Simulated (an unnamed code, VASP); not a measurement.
# Cross-check of ZrSe2 between VASP and the unnamed code, part 2 of 2

Aim: how closely do two programs agree when they are given the same cell, functional and k mesh? The cell is taken from a series of runs on this material, whose earlier steps may have relaxed, scaled, displaced or heated it; both programs get it as it stands.

VASP 6.6.1 and the unnamed code.

So far: The structure; VASP: relaxation of cell and atoms, PBEsol.

**3. The unnamed code: relaxation of cell and atoms, PBEsol**

Level of this step: the unnamed code beside VASP: Kohn-Sham DFT, plane waves, PBEsol (unnamed code).

Unnamed-code runs on norm-conserving files, of PseudoDojo where its log says so.

The same cell, functional, mesh and smearing now go to the unnamed code, which takes its cutoff from its data sets.

The input, input.yaml:

```yaml
crystal:
  lattice:
    - [3.7303736341, 0.0, 0.0]
    - [-1.865186817, 3.2305983327, 0.0]
    - [0.0, 0.0, 6.1332993569]
  atoms:
    - { symbol: Zr, position: [0.0, 0.0, 0.0] }
    - { symbol: Se, position: [0.6666666667, 0.3333333333, 0.7411971749] }
    - { symbol: Se, position: [0.3333333333, 0.6666666667, 0.2588028251] }
kpoints:
  mp_grid: { grid: [12, 12, 6] }
hamiltonian:
  xc: pbesol
  pseudopotentials: { kind: nc, accuracy: standard }
scf:
  occupations: { method: gaussian, width: 0.01 }
output:
  forces: true
  stress: true
  eigenvalues: true
  write_density: true
  write_potential: true
  elf: true
  volumetric_format: npy
relax:
  adjacent_minimum: "off"
  f_tol: 0.005
  max_steps: 80
  cell: { stress_tol: 0.05 }
```

Launch:

```bash
> dft run input.yaml --threads 8 --pin off --max-ram 14336MiB --backend cpu --events-out ev --progress --plain --runs-dir out
```

Numbers of over 12 decimals in the logs are rounded to 6 here.

Log:

```text
Engine: dft, x86_64-unknown-linux-gnu
Pseudopotentials: kind: nc
Pseudopotential: Zr, nc, valence charge 12, recommended cutoff 897.975746 eV (normal), Zr.nc.paw (PseudoDojo's, or run here from an input of PseudoDojo's; its table is named by hamiltonian.pseudopotentials.accuracy)
Pseudopotential: Se, nc, valence charge 16, recommended cutoff 1170.089609 eV (normal), Se.nc.paw (PseudoDojo's, or run here from an input of PseudoDojo's; its table is named by hamiltonian.pseudopotentials.accuracy)
Functional definition: PBEsol
  exchange = pbesol_x
  correlation = pbesol_c
Crystal: 3 atoms, lattice volume = 73.914 Å³
Basis set: ecut = 1170.089609 eV, 6707 PW (Γ), exchange–correlation on 90×90×144 points (8 copies of the dense FFT grid, shifted against one another)
Bands: 27, of which v1, the nominal top of the filled ones, is band 22 counted from 1 (21 counted from 0)
Symmetry: 12 space group operations
Space group: P-3m1 (ITA 164), of the structure as read, at distance tolerance 4.2e-5 Å
k-points: 100 of 864
Non-local potential: Zr, projectors of the file, l = 0: 2, l = 1: 2, l = 2: 2
Non-local potential: Se, projectors of the file, l = 0: 2, l = 1: 2, l = 2: 2
Initial density: superposition of atomic densities (chi_scale 0.1, normalization cell, long waves kept (reshape's long-wave potential 0.07 eV rms))
Initial wavefunctions: pseudopotential atomic-orbital guess
Functional: x = pbesol(κ = 0.804, μ = 0.123457), c = pbesol(β = 0.046)
SCF iter   1: F=—  HF=-7976.021855 eV  |F-HF|=—  |Δ(HF+E_count)|=         —  Δρ=1.01e-1  dr2=2.92e1  ethr=3.10e-3  ⟨swp⟩=7.3  Hψ=12646  notcnv=0
preconditioner: auto → LDOS  [insulator: Δε(μ)=0.012 eV  Ē_g=7.010 eV  σ=0.010 eV  W_gap=0.60  n_scr=22 (ndim 8)  ℏωp=17.3 eV  f_vac=0.018  D(μ)=1.89/eV (n_scr^D=10)  ε∞_Penn≈7.1  β→1.0]
SCF iter   2: F=—  HF=-7972.249270 eV  |F-HF|=—  |Δ(HF+E_count)|=    3.77e0  Δρ=3.18e-2  dr2=1.38e0  ethr=3.10e-3  ⟨swp⟩=5.1  Hψ=8154  notcnv=0  defer=86
preconditioner: auto → Resta (q_TF=auto, 2.502 Å⁻¹)  ε∞=5.2  [insulator: Δε(μ)=0.569 eV  Ē_g=8.457 eV  σ=0.010 eV  W_gap=1.00  n_scr=22 (ndim 8)  ℏωp=17.3 eV  f_vac=0.043  D(μ)=0.00/eV (n_scr^D=0)  ε∞_Penn≈5.2  β→0.5]
SCF iter   3: F=—  HF=-7971.967016 eV  |F-HF|=—  |Δ(HF+E_count)|=   2.82e-1  Δρ=1.09e-2  dr2=1.25e-1  ethr=3.10e-3  ⟨swp⟩=2.6  Hψ=3721  notcnv=0  defer=100
SCF iter   4: F=—  HF=-7971.944391 eV  |F-HF|=—  |Δ(HF+E_count)|=   2.26e-2  Δρ=2.11e-3  dr2=7.50e-3  ethr=2.83e-4  ⟨swp⟩=3.1  Hψ=4033  notcnv=0  defer=100
SCF iter   5: F=—  HF=-7971.943872 eV  |F-HF|=—  |Δ(HF+E_count)|=   5.18e-4  Δρ=8.17e-4  dr2=1.26e-3  ethr=1.71e-5  ⟨swp⟩=2.6  Hψ=3841  notcnv=0  defer=100
SCF iter   6: F=—  HF=-7971.943710 eV  |F-HF|=—  |Δ(HF+E_count)|=   1.62e-4  Δρ=1.92e-4  dr2=3.08e-5  ethr=2.87e-6  ⟨swp⟩=2.2  Hψ=3548  notcnv=0  defer=100
SCF iter   7: F=—  HF=-7971.943664 eV  |F-HF|=—  |Δ(HF+E_count)|=   4.68e-5  Δρ=3.91e-5  dr2=1.52e-6  ethr=7.00e-8  ⟨swp⟩=2.2  Hψ=4222  notcnv=0  defer=100
SCF iter   8: F=—  HF=-7971.943665 eV  |F-HF|=—  |Δ(HF+E_count)|=   9.20e-7  Δρ=1.14e-5  dr2=1.52e-7  ethr=2.27e-10  ⟨swp⟩=20.0  Hψ=24852  notcnv=0
SCF iter   9: F=-7971.943665 eV  HF=-7971.943665 eV  |F-HF|=1.54e-9  |Δ(HF+E_count)|=   1.04e-7  Δρ=3.09e-6  dr2=1.12e-8  ethr=2.27e-10  ⟨swp⟩=11.2  Hψ=19195  notcnv=0
SCF 1 converged in 9 iterations: F = -7971.943665 eV  dr2 = 1.12e-8
relax step   1: F+E_penalty+E_count = -7971.94366465 eV  Δ(F+E_penalty+E_count) = +0.000e0 eV  max|allowed force component| = 1.250e-3 eV/Å  Δτ_max = 0.0000 Å  P = -0.008 GPa  Ω = 73.914 Å³  (9 SCF iters, dr2 threshold 1.00e-7 eV, accepted)
Initial density: handed on by an earlier stage of this run
Initial wavefunctions: pseudopotential atomic-orbital guess (no wavefunctions were taken with the density)
iter 1 solved again at ethr=7.69e-7 eV; its pass at ethr=3.10e-3 eV (dr2=3.38e-4 eV) is discarded
SCF iter   1: F=—  HF=-7971.943714 eV  |F-HF|=—  |Δ(HF+E_count)|=         —  Δρ=4.69e-6  dr2=1.77e-8  ethr=7.69e-7  ⟨swp⟩=4.0  Hψ=21279  notcnv=0
eigensolver tolerance schedule: the retry pair's looser diagonalisation over-reported the residual by 19063.68 of it (diagonalisation noise at an unbounded share of the residual, at the tolerance the schedule requests for it); recorded, not acted on — ethr = c·dr2/N_el stays at c = 1.0e-1
preconditioner: auto → Resta (q_TF=auto, 2.502 Å⁻¹)  ε∞=5.7  [insulator: Δε(μ)=0.091 eV  Ē_g=8.008 eV  σ=0.010 eV  W_gap=1.00  n_scr=22 (ndim 8)  ℏωp=17.3 eV  f_vac=0.037  D(μ)=0.00/eV (n_scr^D=0)  ε∞_Penn≈5.7]
SCF iter   2: F=—  HF=-7971.943665 eV  |F-HF|=—  |Δ(HF+E_count)|=   4.92e-5  Δρ=2.12e-6  dr2=3.48e-9  ethr=4.03e-11  ⟨swp⟩=3.9  Hψ=7728  notcnv=0
SCF iter   3: F=—  HF=-7971.943665 eV  |F-HF|=—  |Δ(HF+E_count)|=   1.79e-9  Δρ=1.26e-6  dr2=1.64e-9  ethr=7.91e-12  ⟨swp⟩=2.0  Hψ=2893  notcnv=0
SCF iter   4: F=—  HF=-7971.943665 eV  |F-HF|=—  |Δ(HF+E_count)|=   2.17e-9  Δρ=4.29e-7  dr2=1.23e-10  ethr=3.72e-12  ⟨swp⟩=2.0  Hψ=3398  notcnv=0
SCF iter   5: F=—  HF=-7971.943665 eV  |F-HF|=—  |Δ(HF+E_count)|=  1.43e-10  Δρ=2.65e-7  dr2=3.57e-11  ethr=1.00e-12  ⟨swp⟩=8.0  Hψ=14980  notcnv=0
SCF iter   6: F=-7971.943665 eV  HF=-7971.943665 eV  |F-HF|=1.82e-12  |Δ(HF+E_count)|=  7.28e-12  Δρ=1.13e-7  dr2=3.92e-12  ethr=1.00e-12  ⟨swp⟩=7.0  Hψ=13111  notcnv=0
SCF 2 converged in 6 iterations: F = -7971.943665 eV  dr2 = 3.92e-12
relax step   2: F+E_penalty+E_count = -7971.94366466 eV  Δ(F+E_penalty+E_count) = -5.357e-9 eV  max|allowed force component| = 1.250e-3 eV/Å  Δτ_max = 0.0000 Å  P = -0.008 GPa  Ω = 73.914 Å³  stress off target by 1.30e-2 GPa  SCF on the basis re-selected at this cell (its energy is not comparable with the rows above)  (6 SCF iters)
basis re-selected at this cell: Δ(F+E_penalty+E_count) = -5.357e-9 eV, ΔP = +0.000 GPa vs the last step (what re-selecting the basis moved, of the pressure what is left beyond the Pulay correction that the steps carried, after the strain that the cell walked since its last selection, with what the two solves' SCF thresholds leave and, on support functions, any second-order correction that the steps lacked; it is no m [...]
SCF converged after 6 iterations
Free energy (F): -7971.943665 eV
Harris-Foulkes:  -7971.943665 eV  (|F-HF|=1.82e-12)
Internal energy: -7971.943665 eV  (E = F + TS)
E sigma→0 (E₀):  -7971.943665 eV
Fermi energy:    9.765984 eV
--- Per-component energies (eV) ---
  E_band       = -859.438366
  E_kinetic    = 4653.343182
  E_local      = -6138.539283  (includes V_loc(G=0)·N_el)
  E_nonlocal   = -2713.460844
  E_hartree    = 2243.324785
  E_xc         = -1575.984366
  E_vxc        = -1147.431031  (∫ρ·V_xc dr)
  E_ewald      = -4440.627139
  E_smearing   = -0.000000  (= −TS)
  E_closure    = 0.000000  (closes the sum)
  Σ components = -7971.943665   (vs F -7971.943665, Δ=0.00e0)
--- Forces (eV/Å), atoms counted from 1 ---
  atom   1  Zr     0.00000000     0.00000000     0.00000000
  atom   2  Se     0.00000000     0.00000000     0.00124998
  atom   3  Se     0.00000000    -0.00000000    -0.00124998
  max |Σ_I F_I| component: 0.00e0 eV/Å
--- Stress (GPa, compression-positive) ---
       -0.004814       0.000000      -0.000000
       -0.000000      -0.004814      -0.000000
       -0.000000      -0.000000      -0.012958
  P = ⅓ Tr σ = -0.0075 GPa (-0.075 kbar)
--- Band table (eV; the first three rows and the last of 100) ---
  k-point 0: bands = [... 18 lower, 7.0388, 9.7047, 9.7205, 9.7205, 10.7347, 10.7347, 11.0373, 13.9140, ... 1 higher]
  k-point 1: bands = [... 18 lower, 7.0536, 9.0615, 9.6648, 9.6648, 10.7265, 10.7265, 11.3015, 14.0295, ... 1 higher]
  k-point 2: bands = [... 18 lower, 7.0844, 7.9830, 9.5570, 9.5570, 10.7095, 10.7095, 11.5105, 14.2702, ... 1 higher]
  k-point 99: bands = [... 18 lower, 6.2470, 7.0839, 7.5736, 7.5736, 11.5696, 11.7805, 11.7805, 14.7338, ... 1 higher]
--- Relaxed structure (1 steps of the walk, 1 accepted, 1 SCFs on fresh bases) ---
  F+E_penalty+E_count = -7971.94366466 eV   max|allowed force component| = 1.250e-3 eV/Å   (the final SCF, on the basis selected at the relaxed cell)
  cell:  # Å, volume = 73.9145 Å³
    - [3.730374, -2.8867463098910198e-11, 0.0]
    - [-1.865187, 3.230598, 0.0]
    - [0.0, 0.0, 6.1332993569]
  atoms:
    - { symbol: Zr, position: [0.0, 0.0, 0.0] }
    - { symbol: Se, position: [0.666667, 0.333333, 0.7411971749] }
    - { symbol: Se, position: [0.333333, 0.666667, 0.2588028251] }
```

The job ended after 12 s (8 threads of Intel Xeon Platinum 8488C (Sapphire Rapids), shared host; peak memory 1.2 GiB).

**4. Differences**

Known differences besides the potentials themselves: the data sets hold 44 valence electrons in the unnamed code (on norm-conserving files, of PseudoDojo where its log says so) and 24 in VASP; the cutoff is 1170.09 eV in the unnamed code and 500 eV in VASP; the unnamed code adds a Pulay correction to the stress that steers its cell, VASP none. Total energies have different zeros and are not compared.

Compared:

```csv
quantity,unnamed code,VASP,difference
volume (Å³),73.91,74.02,-0.14 %
"edge a after relaxation, in the typed setting (Å)",3.730,3.732,-0.04 %
"edge c after relaxation, in the typed setting (Å)",6.133,6.137,-0.06 %
```

**5. Results**

```json
{"difference in volume (relaxation of cell and atoms, PBEsol)": "-0.14 %"}
```

In words: The difference in volume is -0.14 % (relaxation of cell and atoms, PBEsol), within the 1.2 % picked in this series as the mark of a large difference, as far as the stopping tolerances let one tell. The data sets hold unlike numbers of valence electrons (44 in the unnamed code and 24 in VASP), so part of the differences may come from the potentials. How closely two codes agree says nothing of how well the functional describes the real material.

[Lines on the potential files, build, host, timing and source positions are cut from VASP's logs without a mark.]

[Logs are printed without paths, hosts, clocks, repeated set-up lines and the standing remarks that a program may print on its own settings, such as how far it seeks lower states.]

[Hosts, paths, dates, database ids (printed as entryN), source tags and the programs' standing remarks are cut or masked in the printed files.]

[VASP runs that did not converge can be left out without a line of their own.]
